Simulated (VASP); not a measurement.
# ScIn3 (Pm-3m) in VASP: single point with r2SCAN

Aim: the single point of ScIn3 with r2SCAN.

All numbers are computed with VASP 6.6.1; they aren't measurements. Logs are shortened: lines on timing, memory, paths and dates and some standing lists are left out, and cuts for length are marked.

### 1 Starting point

It takes space group Pm-3m (No. 221, cubic). Conventional cell: a = 4.490 Å, b = 4.490 Å, c = 4.490 Å, α = 90.00°, β = 90.00°, γ = 90.00°. Sc (site symmetry m-3m) has 12 In at 3.17 Å as nearest neighbours. Around In (site symmetry 4/mmm) lie 4 Sc at 3.17 Å and 8 In at 3.17 Å.

The cell comes from a database or a generator and needn't be the stable form of this composition.

### 2 Single point, r2SCAN

File POSCAR:

```
ScIn3
1.0
    4.4896910095      0.0000000000      0.0000000000
    0.0000000000      4.4896910095      0.0000000000
    0.0000000000      0.0000000000      4.4896910095
Sc In
1 3
Direct
    0.0000000000      0.0000000000      0.0000000000
    0.0000000000      0.5000000000      0.5000000000
    0.5000000000      0.5000000000      0.0000000000
    0.5000000000      0.0000000000      0.5000000000
```

File INCAR.step1:

```
SYSTEM = ScIn3
ALGO = Normal
EDIFF = 1E-4
ENCUT = 520
GGA = PE
ISMEAR = 0
LASPH = .True.
LCHARG = .False.
LREAL = .False.
LWAVE = .True.
NBANDS = 33
NELM = 100
PREC = Accurate
SIGMA = 0.1
```

File INCAR.step2:

```
SYSTEM = ScIn3
ALGO = Normal
EDIFF = 1E-6
ENCUT = 520
ISIF = 2
ISMEAR = 0
ISTART = 1
LASPH = .True.
LCHARG = .True.
LELF = .True.
LMIXTAU = .True.
LREAL = .False.
LVHAR = .True.
LWAVE = .False.
METAGGA = R2SCAN
NBANDS = 33
NELM = 100
PREC = Accurate
SIGMA = 0.1
```

File KPOINTS:

```
k-points
0
Gamma
  10 10 10
  0 0 0
```

Potentials or basis: VASP PAW PBE potentials, release 64 (Sc_sv, In_d).

Command:

```sh
$ cat potpaw_PBE.64/Sc_sv/POTCAR potpaw_PBE.64/In_d/POTCAR > POTCAR
$ cp INCAR.step1 INCAR
$ mpirun -np 1 vasp_std > vasp.out
$ cp INCAR.step2 INCAR
$ mpirun -np 1 vasp_std > vasp.out
```

OUTCAR:

```text
SYSTEM = ScIn3
   EDIFF = 1E-6
   ENCUT = 520
   ISIF = 2
   ISMEAR = 0
   ISTART = 1
   LASPH = .True.
   LREAL = .False.
   METAGGA = R2SCAN
   NELM = 100
   PREC = Accurate

 ion  position               nearest neighbor table
   1  0.000  0.000  0.000-   2 3.17   3 3.17   4 3.17   2 3.17   4 3.17   2 3.17   3 3.17   2 3.17
                             3 3.17   4 3.17   4 3.17   3 3.17
   2  0.000  0.500  0.500-   1 3.17   3 3.17   4 3.17   1 3.17   3 3.17   1 3.17   4 3.17   1 3.17
                             3 3.17   4 3.17   3 3.17   4 3.17
   3  0.500  0.500  0.000-   1 3.17   2 3.17   4 3.17   2 3.17   4 3.17   1 3.17   4 3.17   4 3.17
                             1 3.17   2 3.17   2 3.17   1 3.17
   4  0.500  0.000  0.500-   1 3.17   2 3.17   3 3.17   1 3.17   3 3.17   2 3.17   3 3.17   3 3.17
                             1 3.17   2 3.17   1 3.17   2 3.17

  LATTYP: Found a simple cubic cell.
 ALAT       =     4.4896910095

  Lattice vectors:

 A1 = (   4.4896910095,   0.0000000000,   0.0000000000)
 A2 = (   0.0000000000,   4.4896910095,   0.0000000000)
 A3 = (   0.0000000000,   0.0000000000,   4.4896910095)

Analysis of symmetry for initial positions (statically):
=====================================================================
 Subroutine PRICEL returns:
 Original cell was already a primitive cell.

 Routine SETGRP: Setting up the symmetry group for a
 simple cubic supercell.

 Subroutine GETGRP returns: Found 48 space group operations
 (whereof 48 operations were pure point group operations)
 out of a pool of 48 trial point group operations.

The static configuration has the point symmetry O_h .

Analysis of symmetry for dynamics (positions and initial velocities):
=====================================================================
 Subroutine PRICEL returns:
 Original cell was already a primitive cell.

 Routine SETGRP: Setting up the symmetry group for a
 simple cubic supercell.

 Subroutine GETGRP returns: Found 48 space group operations
 (whereof 48 operations were pure point group operations)
 out of a pool of 48 trial point group operations.

The dynamic configuration has the point symmetry O_h .

 Subroutine INISYM returns: Found 48 space group operations
 (whereof 48 operations are pure point group operations),
 and found     1 'primitive' translations

----------------------------------------------------------------------------------------

                                     Primitive cell

  volume of cell :      90.5002

  direct lattice vectors                    reciprocal lattice vectors
     4.489691010  0.000000000  0.000000000     0.222732477  0.000000000  0.000000000
     0.000000000  4.489691010  0.000000000     0.000000000  0.222732477  0.000000000
     0.000000000  0.000000000  4.489691010     0.000000000  0.000000000  0.222732477

  length of vectors
     4.489691010  4.489691010  4.489691010     0.222732477  0.222732477  0.222732477

  position of ions in fractional coordinates (direct lattice)
     0.000000000  0.000000000  0.000000000
     0.000000000  0.500000000  0.500000000
     0.500000000  0.500000000  0.000000000
     0.500000000  0.000000000  0.500000000

  ion indices of the primitive-cell ions
   primitive index   ion index
                 1           1
                 2           2
                 3           3
                 4           4

----------------------------------------------------------------------------------------

 KPOINTS: k-points

Automatic generation of k-mesh.
 Grid dimensions read from file:
 generate k-points for:   10   10   10

 Generating k-lattice:

  Cartesian coordinates                     Fractional coordinates (reciprocal lattice)
     0.022273248  0.000000000  0.000000000     0.100000000  0.000000000  0.000000000
     0.000000000  0.022273248  0.000000000     0.000000000  0.100000000  0.000000000
     0.000000000  0.000000000  0.022273248     0.000000000  0.000000000  0.100000000

  Length of vectors
     0.022273248  0.022273248  0.022273248

  Shift w.r.t. Gamma in fractional coordinates (k-lattice)
     0.000000000  0.000000000  0.000000000

 Subroutine IBZKPT returns following result:
 ===========================================

 Found     56 irreducible k-points:

 Following reciprocal coordinates:
            Coordinates               Weight
  0.000000  0.000000  0.000000      1.000000
  0.100000  0.000000  0.000000      6.000000
  0.200000  0.000000  0.000000      6.000000
  0.300000  0.000000  0.000000      6.000000
  0.400000  0.000000  0.000000      6.000000
  0.500000  0.000000  0.000000      3.000000
[... 16 lines left out ...]
  0.200000  0.100000  0.100000     24.000000
  0.300000  0.100000  0.100000     24.000000
 [... further k-points ...]
   k-points           NKPTS =     56   k-points in BZ     NKDIM =     56   number of bands    NBANDS=     33
   number of dos      NEDOS =    301   number of ions     NIONS =      4
   total plane-waves  NPLWV =  46656
   dimension x,y,z NGX =    36 NGY =   36 NGZ =   36
   dimension x,y,z NGXF=    72 NGYF=   72 NGZF=   72
   ions per type =               1   3
   NGX,Y,Z   is equivalent  to a cutoff of  13.33, 13.33, 13.33 a.u.
   NGXF,Y,Z  is equivalent  to a cutoff of  26.66, 26.66, 26.66 a.u.
 SYSTEM =  ScIn3
   PREC   = accura    normal or accurate (medium, high low for compatibility)
   ISTART =      1    job   : 0-new  1-cont  2-samecut
   ICHARG =      0    charge: 1-file 2-atom 10-const
   ISPIN  =      1    spin polarized calculation?
   LNONCOLLINEAR =      F non collinear calculations
   LSORBIT =      F    spin-orbit coupling
   LASPH  =      T    aspherical Exc in radial PAW
   ENCUT  =  520.0 eV  38.22 Ry    6.18 a.u.   8.35  8.35  8.35*2*pi/ulx,y,z
   NELM   =    100;   NELMIN=  2; NELMDL=  0     # of ELM steps
   EDIFF  = 0.1E-05   stopping-criterion for ELM
   LREAL  =      F    real-space projection
   EDIFFG = 0.1E-04   stopping-criterion for IOM
   NSW    =      0    number of steps for IOM
   IBRION =     -1    ionic relax: 0-MD 1-quasi-New 2-CG
   NFREE  =      0    steps in history (QN), initial steepest desc. (CG)
   ISIF   =      2    stress and relaxation
   ISYM   =      2    0-nonsym 1-usesym 2-fastsym
   POTIM  = 0.5000    time-step for ionic-motion
   TEBEG  =    0.0;   TEEND  =   0.0 temperature during run
   PSTRESS=    0.0 pullay stress
   NELECT =      50.0000    total number of electrons
   NUPDOWN=      -1.0000    fix difference up-down
   EMIN   =  10.00;   EMAX   =-10.00  energy-range for DOS
   EFERMI =   0.00;   METHOD = LEGACY
   ISMEAR =     0;   SIGMA  =   0.10  broadening in eV -4-tet -1-fermi 0-gaus
   EFERMI_NEDOS =   21; number of points for ismear=-14 and -15
   IALGO  =     38    algorithm
   IMIX   =      4    mixing-type and parameters
     AMIX     =   0.40;   BMIX     =  1.00
     AMIX_MAG =   1.60;   BMIX_MAG =  1.00
  volume/ion in A,a.u.               =      22.63       152.68
  Fermi-wavevector in a.u.,A,eV,Ry     =   1.343327  2.538520 24.552083  1.804527
  Thomas-Fermi vector in A             =   2.471410
   LORBIT       =      0    0 simple, 1 ext, 2 COOP (PROOUT), +10 PAW based schemes
   METAGGA = R2SCAN    functional components
   LHFCALC =     F    Hartree Fock is set to
   AEXX    =    0.0000 exact exchange contribution
   IVDW    =     0    specifies the selected vdW correction
   LEPSILON=     F    determine dielectric tensor
   LRPA    =     F    only Hartree local field effects (RPA)
 non-spin polarized calculation
 Gauss-broadening in eV      SIGMA  =   0.10
  energy-cutoff  :      520.00
  volume of cell :       90.50
 maximum number of plane-waves:      2469
 NGX is ok and might be reduce to    36
   NGX = 17   NGY = 17   NGZ = 17

 number of electron      50.0000037 magnetization

 Free energy of the ion-electron system (eV)
  ---------------------------------------------------
  ext. energy  EPLUGINS =         0.00000000
  ---------------------------------------------------
  free energy    TOTEN  =       -80.69776159 eV

  energy without entropy =      -80.68881300  energy(sigma->0) =      -80.69328730

 E-fermi :   8.1929     XC(G=0): -11.6736

 val. band max:        8.1419855843   @ k =   0.3000   0.2000   0.1000
 cond. band min:       8.2137016733   @ k =   0.2000   0.2000   0.0000
 fundamental gap:      0.0717160890
 Fermi energy:         8.1929493149

 k-point     1 :       0.0000    0.0000    0.0000
  band No.  band energies     occupation
      1     -43.9709      2.00000
      2     -21.6516      2.00000
      3     -21.6516      2.00000
      4     -21.6516      2.00000
      5      -7.4935      2.00000
      6      -7.4813      2.00000
[... 25 lines left out ...]
     32      12.7755      0.00000
     33      12.7755      0.00000

 k-point     2 :       0.1000    0.0000    0.0000
  band No.  band energies     occupation
      1     -43.9709      2.00000
      2     -21.6526      2.00000
      3     -21.6516      2.00000
      4     -21.6516      2.00000
      5      -7.4803      2.00000
      6      -7.4776      2.00000
[... 25 lines left out ...]
     32      12.8299      0.00000
     33      12.8299      0.00000

 k-point     3 :       0.2000    0.0000    0.0000
  band No.  band energies     occupation
      1     -43.9708      2.00000
      2     -21.6553      2.00000
      3     -21.6517      2.00000
      4     -21.6517      2.00000
      5      -7.4675      2.00000
      6      -7.4430      2.00000
[... 25 lines left out ...]
     32      12.7008      0.00000
     33      12.7008      0.00000

 k-point     4 :       0.3000    0.0000    0.0000
  band No.  band energies     occupation
      1     -43.9707      2.00000
      2     -21.6586      2.00000
      3     -21.6518      2.00000
      4     -21.6518      2.00000
      5      -7.4542      2.00000
      6      -7.3895      2.00000
[... 673 lines left out ...]
     32      12.9983      0.00000
     33      13.0054      0.00000

 k-point    23 :       0.2000    0.1000    0.1000
  band No.  band energies     occupation
      1     -43.9707      2.00000
      2     -21.6553      2.00000
      3     -21.6527      2.00000
      4     -21.6525      2.00000
      5      -7.4514      2.00000
      6      -7.4224      2.00000
[... 25 lines left out ...]
     32      12.7477      0.00000
     33      12.7549      0.00000

 k-point    24 :       0.3000    0.1000    0.1000
  band No.  band energies     occupation
      1     -43.9706      2.00000
      2     -21.6584      2.00000
      3     -21.6528      2.00000
      4     -21.6525      2.00000
      5      -7.4323      2.00000
      6      -7.3795      2.00000
[... 25 lines left out ...]
     32      12.2653      0.00000
     33      13.4152      0.00000

 [... further k-points ...]

------------------------ aborting loop because EDIFF is reached ----------------------------------------

  FORCE on cell =-STRESS in cart. coord.  units (eV):
  Direction    XX          YY          ZZ          XY          YZ          ZX
  --------------------------------------------------------------------------------------
  -------------------------------------------------------------------------------------
  Total        0.1455259      0.1455259      0.1455259      0.0000000      0.0000000      0.0000000
  in kB        2.5763305      2.5763305      2.5763305      0.0000000      0.0000000      0.0000000
  external PRESSURE =       2.5763305 kB  Pullay stress =       0.0000000 kB

 VOLUME and BASIS-vectors are now :
 -----------------------------------------------------------------------------
  energy-cutoff  :      520.00
  volume of cell :       90.50
      direct lattice vectors                 reciprocal lattice vectors
     4.489691010  0.000000000  0.000000000     0.222732477  0.000000000  0.000000000
     0.000000000  4.489691010  0.000000000     0.000000000  0.222732477  0.000000000
     0.000000000  0.000000000  4.489691010     0.000000000  0.000000000  0.222732477

 POSITION                                       TOTAL-FORCE (eV/Angst)
 -----------------------------------------------------------------------------------
      0.00000      0.00000      0.00000         0.000000      0.000000      0.000000
      0.00000      2.24485      2.24485         0.000000      0.000000      0.000000
      2.24485      2.24485      0.00000         0.000000      0.000000      0.000000
      2.24485      0.00000      2.24485         0.000000      0.000000      0.000000
 -----------------------------------------------------------------------------------
    total drift:                                0.000000      0.000000      0.000000

  FREE ENERGIE OF THE ION-ELECTRON SYSTEM (eV)
  ---------------------------------------------------
  free  energy   TOTEN  =       -80.6977615897 eV

  energy  without entropy=      -80.6888130005  energy(sigma->0) =      -80.69328730
```

Run time: 5.6 min. Hardware: 1 thread of AMD EPYC 9R45 (Zen 5), shared host; peak memory 0.28 GiB.

What came out:

```yaml
Free_energy: -80.6978 eV
Pressure: 0.3 GPa
Band_gap_on_the_k_mesh: none (metal or under the smearing width)
```

Caveat: the PAW data sets were made with another functional, which shifts forces and pressure a little.
